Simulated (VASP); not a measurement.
# CeP2Pd2 (I4/mmm) in VASP: single point with PBEsol

Aim: the single point of CeP2Pd2 with PBEsol.

All numbers are computed with VASP 6.6.1; they aren't measurements. Logs are shortened: lines on timing, memory, paths and dates and some standing lists are left out, and cuts for length are marked.

### 1 The structure

The structure is tetragonal, space group I4/mmm (No. 139). The conventional cell has a = 4.136 Å, b = 4.136 Å, c = 10.032 Å, α = 90.00°, β = 90.00°, γ = 90.00°. Around Ce (site symmetry 4/mmm) lie 8 P at 3.13 Å and 8 Pd at 3.25 Å. P (site symmetry 4mm) is surrounded by 1 P at 2.24 Å and 4 Pd at 2.49 Å. Around Pd (site symmetry -4m2) lie 4 P at 2.49 Å.

The cell is a database's computed one.

### 2 Single point, PBEsol, collinear spin, typed start

The input, INCAR:

```
SYSTEM = CeP2Pd2
  PREC = Accurate
  ENCUT = 520
  EDIFF = 1E-7
  ISMEAR = 0
  SIGMA = 0.1
  LREAL = .FALSE.
  LASPH = .TRUE.
  NELM = 150
  ALGO = Normal
  ISIF = 2
  LWAVE = .FALSE.
  LCHARG = .TRUE.
  ISPIN = 2
  MAGMOM = 1 0 0 0 0
  LORBIT = 11
  LMAXMIX = 6
  GGA = PS
  LELF = .TRUE.
  LVHAR = .TRUE.
  NBANDS = 33
```

The input, KPOINTS:

```
regular mesh
0
G
  6 6 6
  0 0 0
```

The input, POSCAR:

```
CeP2Pd2
1.0
   -2.0679780700      2.0679780700      5.0159599700
    2.0679780700     -2.0679780700      5.0159599700
    2.0679780700      2.0679780700     -5.0159599700
Ce P Pd
1 2 2
Direct
    0.0000000000      0.0000000000      0.0000000000
    0.3885570300      0.3885570300      0.0000000000
    0.6114429700      0.6114429700      0.0000000000
    0.7500000000      0.2500000000      0.5000000000
    0.2500000000      0.7500000000      0.5000000000
```

Potentials or basis: VASP PAW PBE potentials, release 64 (Ce, P, Pd).

Command:

```bash
cat potpaw_PBE.64/Ce/POTCAR potpaw_PBE.64/P/POTCAR potpaw_PBE.64/Pd/POTCAR > POTCAR
mpirun -np 1 vasp_std > vasp.out
```

OUTCAR:

```text
SYSTEM = CeP2Pd2
   PREC = Accurate
   ENCUT = 520
   EDIFF = 1E-7
   ISMEAR = 0
   LREAL = .FALSE.
   LASPH = .TRUE.
   NELM = 150
   ISIF = 2
   ISPIN = 2
   LORBIT = 11
   GGA = PS

 ion  position               nearest neighbor table
   1  0.000  0.000  0.000-   4 3.25   5 3.25   4 3.25   5 3.25   4 3.25   5 3.25   4 3.25   5 3.25

   2  0.389  0.389  0.000-   3 2.24   4 2.49   5 2.49   5 2.49   4 2.49
   3  0.611  0.611  0.000-   2 2.24   4 2.49   5 2.49   4 2.49   5 2.49
   4  0.750  0.250  0.500-   2 2.49   3 2.49   2 2.49   3 2.49   5 2.92   5 2.92   5 2.92   5 2.92
                             1 3.25   1 3.25   1 3.25   1 3.25
   5  0.250  0.750  0.500-   2 2.49   3 2.49   2 2.49   3 2.49   4 2.92   4 2.92   4 2.92   4 2.92
                             1 3.25   1 3.25   1 3.25   1 3.25

  LATTYP: Found a body centered tetragonal cell.
 ALAT       =     4.1359561400
 C/A-ratio  =     2.4255382795

  Lattice vectors:

 A1 = (  -2.0679780700,   2.0679780700,   5.0159599700)
 A2 = (   2.0679780700,  -2.0679780700,   5.0159599700)
 A3 = (   2.0679780700,   2.0679780700,  -5.0159599700)

Analysis of symmetry for initial positions (statically):
=====================================================================
 Subroutine PRICEL returns:
 Original cell was already a primitive cell.

 Routine SETGRP: Setting up the symmetry group for a
 body centered tetragonal supercell.

 Subroutine GETGRP returns: Found 16 space group operations
 (whereof 16 operations were pure point group operations)
 out of a pool of 16 trial point group operations.

The static configuration has the point symmetry D_4h.

Analysis of symmetry for dynamics (positions and initial velocities):
=====================================================================
 Subroutine PRICEL returns:
 Original cell was already a primitive cell.

 Routine SETGRP: Setting up the symmetry group for a
 body centered tetragonal supercell.

 Subroutine GETGRP returns: Found 16 space group operations
 (whereof 16 operations were pure point group operations)
 out of a pool of 16 trial point group operations.

The dynamic configuration has the point symmetry D_4h.

Analysis of structural, dynamic, and magnetic symmetry:
=====================================================================
 Subroutine PRICEL returns:
 Original cell was already a primitive cell.

 Routine SETGRP: Setting up the symmetry group for a
 body centered tetragonal supercell.

 Subroutine GETGRP returns: Found 16 space group operations
 (whereof 16 operations were pure point group operations)
 out of a pool of 16 trial point group operations.

The overall configuration has the point symmetry D_4h.

 Subroutine INISYM returns: Found 16 space group operations
 (whereof 16 operations are pure point group operations),
 and found     1 'primitive' translations

----------------------------------------------------------------------------------------

                                     Primitive cell

  volume of cell :      85.8037

  direct lattice vectors                    reciprocal lattice vectors
    -2.067978070  2.067978070  5.015959970     0.000000000  0.241782061  0.099681816
     2.067978070 -2.067978070  5.015959970     0.241782061  0.000000000  0.099681816
     2.067978070  2.067978070 -5.015959970     0.241782061  0.241782061  0.000000000

  length of vectors
     5.806282892  5.806282892  5.806282892     0.261524434  0.261524434  0.341931470

  position of ions in fractional coordinates (direct lattice)
     0.000000000  0.000000000  0.000000000
     0.388557030  0.388557030  0.000000000
     0.611442970  0.611442970  0.000000000
     0.750000000  0.250000000  0.500000000
     0.250000000  0.750000000  0.500000000

  ion indices of the primitive-cell ions
   primitive index   ion index
                 1           1
                 2           2
                 3           3
[... 31 lines left out ...]
  0.000000  0.000000  0.000000      1.000000
  0.166667 -0.000000  0.000000      8.000000
  0.333333 -0.000000  0.000000      8.000000
  0.500000 -0.000000  0.000000      4.000000
  0.166667  0.166667  0.000000      8.000000
  0.333333  0.166667  0.000000     16.000000
[... 16 lines left out ...]
 -0.333333 -0.333333  0.166667      8.000000
 -0.166667 -0.333333  0.166667      8.000000
 [... further k-points ...]
   k-points           NKPTS =     30   k-points in BZ     NKDIM =     30   number of bands    NBANDS=     33
   number of dos      NEDOS =    301   number of ions     NIONS =      5
   total plane-waves  NPLWV = 110592
   dimension x,y,z NGX =    48 NGY =   48 NGZ =   48
   dimension x,y,z NGXF=    96 NGYF=   96 NGZF=   96
   ions per type =               1   2   2
   NGX,Y,Z   is equivalent  to a cutoff of  13.74, 13.74, 13.74 a.u.
   NGXF,Y,Z  is equivalent  to a cutoff of  27.49, 27.49, 27.49 a.u.
 SYSTEM =  CeP2Pd2
   PREC   = accura    normal or accurate (medium, high low for compatibility)
   ISTART =      0    job   : 0-new  1-cont  2-samecut
   ICHARG =      2    charge: 1-file 2-atom 10-const
   ISPIN  =      2    spin polarized calculation?
   LNONCOLLINEAR =      F non collinear calculations
   LSORBIT =      F    spin-orbit coupling
   LASPH  =      T    aspherical Exc in radial PAW
   ENCUT  =  520.0 eV  38.22 Ry    6.18 a.u.  10.80 10.80 10.80*2*pi/ulx,y,z
   NELM   =    150;   NELMIN=  2; NELMDL= -5     # of ELM steps
   EDIFF  = 0.1E-06   stopping-criterion for ELM
   LREAL  =      F    real-space projection
   EDIFFG = 0.1E-05   stopping-criterion for IOM
   NSW    =      0    number of steps for IOM
   IBRION =     -1    ionic relax: 0-MD 1-quasi-New 2-CG
   NFREE  =      0    steps in history (QN), initial steepest desc. (CG)
   ISIF   =      2    stress and relaxation
   ISYM   =      2    0-nonsym 1-usesym 2-fastsym
   POTIM  = 0.5000    time-step for ionic-motion
   TEBEG  =    0.0;   TEEND  =   0.0 temperature during run
   PSTRESS=    0.0 pullay stress
   NELECT =      42.0000    total number of electrons
   NUPDOWN=      -1.0000    fix difference up-down
   EMIN   =  10.00;   EMAX   =-10.00  energy-range for DOS
   EFERMI =   0.00;   METHOD = LEGACY
   ISMEAR =     0;   SIGMA  =   0.10  broadening in eV -4-tet -1-fermi 0-gaus
   EFERMI_NEDOS =   21; number of points for ismear=-14 and -15
   IALGO  =     38    algorithm
   IMIX   =      4    mixing-type and parameters
     AMIX     =   0.40;   BMIX     =  1.00
     AMIX_MAG =   1.60;   BMIX_MAG =  1.00
  volume/ion in A,a.u.               =      17.16       115.81
  Fermi-wavevector in a.u.,A,eV,Ry     =   1.290197  2.438118 22.648364  1.664608
  Thomas-Fermi vector in A             =   2.422043
   LORBIT       =     11    0 simple, 1 ext, 2 COOP (PROOUT), +10 PAW based schemes
   GGA     = PS    functional components
   LHFCALC =     F    Hartree Fock is set to
   AEXX    =    0.0000 exact exchange contribution
   IVDW    =     0    specifies the selected vdW correction
   LEPSILON=     F    determine dielectric tensor
   LRPA    =     F    only Hartree local field effects (RPA)
 spin polarized calculation
 Gauss-broadening in eV      SIGMA  =   0.10
  energy-cutoff  :      520.00
  volume of cell :       85.80
 maximum number of plane-waves:      2331
 NGX is ok and might be reduce to    48
   NGX = 21   NGY = 21   NGZ = 21

 number of electron      42.0000002 magnetization       0.2478212

 Free energy of the ion-electron system (eV)
  ---------------------------------------------------
  ext. energy  EPLUGINS =         0.00000000
  ---------------------------------------------------
  free energy    TOTEN  =       -35.06642620 eV

  energy without entropy =      -35.04152350  energy(sigma->0) =      -35.05397485

 E-fermi :   9.9674     XC(G=0): -12.0087

 val. band max:        9.9547474212   @ k =  -0.3333  -0.3333   0.1667
 cond. band min:       9.9793820764   @ k =   0.5000   0.5000   0.0000
 fundamental gap:      0.0246346551
 Fermi energy:         9.9673644744

 spin component 1

 k-point     1 :       0.0000    0.0000    0.0000
  band No.  band energies     occupation
      1     -24.8435      1.00000
      2      -7.7355      1.00000
      3      -7.5717      1.00000
      4      -7.5717      1.00000
      5      -3.4196      1.00000
      6      -0.1440      1.00000
[... 853 lines left out ...]
     32      13.1715      0.00000
     33      13.3587      0.00000

 [... further k-points ...]

 spin component 2

 k-point     1 :       0.0000    0.0000    0.0000
  band No.  band energies     occupation
      1     -24.7197      1.00000
      2      -7.6548      1.00000
      3      -7.4689      1.00000
      4      -7.4689      1.00000
      5      -3.4204      1.00000
      6      -0.1490      1.00000
[... 853 lines left out ...]
     32      13.2022      0.00000
     33      13.3844      0.00000

 [... further k-points ...]

------------------------ aborting loop because EDIFF is reached ----------------------------------------

  FORCE on cell =-STRESS in cart. coord.  units (eV):
  Direction    XX          YY          ZZ          XY          YZ          ZX
  --------------------------------------------------------------------------------------
  -------------------------------------------------------------------------------------
  Total       -3.5986541     -3.5986541     -2.8228534      0.0000000      0.0000000      0.0000000
  in kB      -67.1962104    -67.1962104    -52.7099977      0.0000000      0.0000000      0.0000000
  external PRESSURE =     -62.3674728 kB  Pullay stress =       0.0000000 kB

 VOLUME and BASIS-vectors are now :
 -----------------------------------------------------------------------------
  energy-cutoff  :      520.00
  volume of cell :       85.80
      direct lattice vectors                 reciprocal lattice vectors
    -2.067978070  2.067978070  5.015959970     0.000000000  0.241782061  0.099681816
     2.067978070 -2.067978070  5.015959970     0.241782061  0.000000000  0.099681816
     2.067978070  2.067978070 -5.015959970     0.241782061  0.241782061  0.000000000

 POSITION                                       TOTAL-FORCE (eV/Angst)
 -----------------------------------------------------------------------------------
      0.00000      0.00000      0.00000        -0.000000     -0.000000     -0.000000
      0.00000      0.00000      3.89797         0.000000      0.000000     -0.216637
      0.00000      0.00000      6.13395        -0.000000     -0.000000      0.216637
      0.00000      2.06798      2.50798        -0.000000     -0.000000     -0.000000
      2.06798      0.00000      2.50798        -0.000000     -0.000000     -0.000000
 -----------------------------------------------------------------------------------
    total drift:                                0.000000     -0.000000      0.000000

  FREE ENERGIE OF THE ION-ELECTRON SYSTEM (eV)
  ---------------------------------------------------
  free  energy   TOTEN  =       -35.0664262040 eV

  energy  without entropy=      -35.0415234973  energy(sigma->0) =      -35.05397485

 total charge

# of ion       s       p       d       f       tot
--------------------------------------------------
    1        2.011   5.697   0.816   1.052   9.575
    2        1.003   1.400   0.000   0.000   2.404
    3        1.003   1.400   0.000   0.000   2.404
    4        0.447   0.576   8.615   0.000   9.637
    5        0.447   0.576   8.615   0.000   9.637
--------------------------------------------------
tot          4.910   9.649  18.046   1.052  33.656

 magnetization (x)

# of ion       s       p       d       f       tot
--------------------------------------------------
    1       -0.001  -0.001   0.005   0.251   0.255
    2       -0.001  -0.003   0.000   0.000  -0.004
    3       -0.001  -0.003   0.000   0.000  -0.004
    4       -0.000  -0.000  -0.008   0.000  -0.008
    5       -0.000  -0.000  -0.008   0.000  -0.008
--------------------------------------------------
tot         -0.003  -0.008  -0.011   0.251   0.230
```

It took 9.2 min on 1 thread of Intel Xeon Platinum 8259CL at 2.50GHz (Skylake/Cascade Lake), shared host; peak memory 0.51 GiB.

What came out:

```
Free energy                                           : -35.0664 eV
Pressure                                              : -6.2 GPa
Largest force                                         : 0.217 eV/Å
Band gap on the k mesh                                : none (metal or under the smearing width)
Net moment                                            : 0.25 μB per cell
Site moments                                          : Ce +0.26; P -0.00; Pd -0.01 μB
Valence electrons inside the program's atomic spheres : Ce 9.57; P 2.40; Pd 9.64
```

Forces on the atoms (eV/Å):
```
Ce   0.000  0.000  0.000
P    0.000  0.000 -0.217
P    0.000  0.000  0.217
Pd   0.000  0.000  0.000
Pd   0.000  0.000  0.000
```

Levels at points of the mesh, in eV from the Fermi level:
Spin up:
| k point | band 19 | band 20 | band 21 | band 22 | band 23 | band 24 |
| --- | --- | --- | --- | --- | --- | --- |
| (0.00, 0.00, 0.00) | -1.29 | -1.26 | -0.97 | -0.97 | 0.20 | 0.21 |
| (0.50, 0.00, 0.00) | -1.76 | -0.50 | -0.03 | 0.12 | 0.23 | 0.30 |
| (0.50, 0.50, 0.00) | -2.38 | -1.11 | -0.73 | 0.01 | 0.09 | 0.12 |
| (0.50, 0.50, 0.50) | -1.26 | 0.04 | 0.11 | 0.11 | 0.11 | 0.28 |
Spin down:
```csv
k point,band 19,band 20,band 21,band 22,band 23,band 24
"(0.00, 0.00, 0.00)",-1.26,-1.25,-0.92,-0.92,0.34,0.40
"(0.50, 0.00, 0.00)",-1.75,-0.44,0.11,0.28,0.38,0.46
"(0.50, 0.50, 0.00)",-2.38,-1.10,-0.74,0.15,0.23,0.27
"(0.50, 0.50, 0.50)",-1.26,0.17,0.22,0.27,0.27,0.30
```

Caveat: the magnetic or orbital state may not be the lowest; the PAW data sets were made with another functional, which shifts forces and pressure a little; spin-orbit coupling is left out, which moves the levels of the heavy elements; without U or exact exchange the f levels are misplaced, which can shift volumes. The state reached can hang on the start; a lower one may exist.
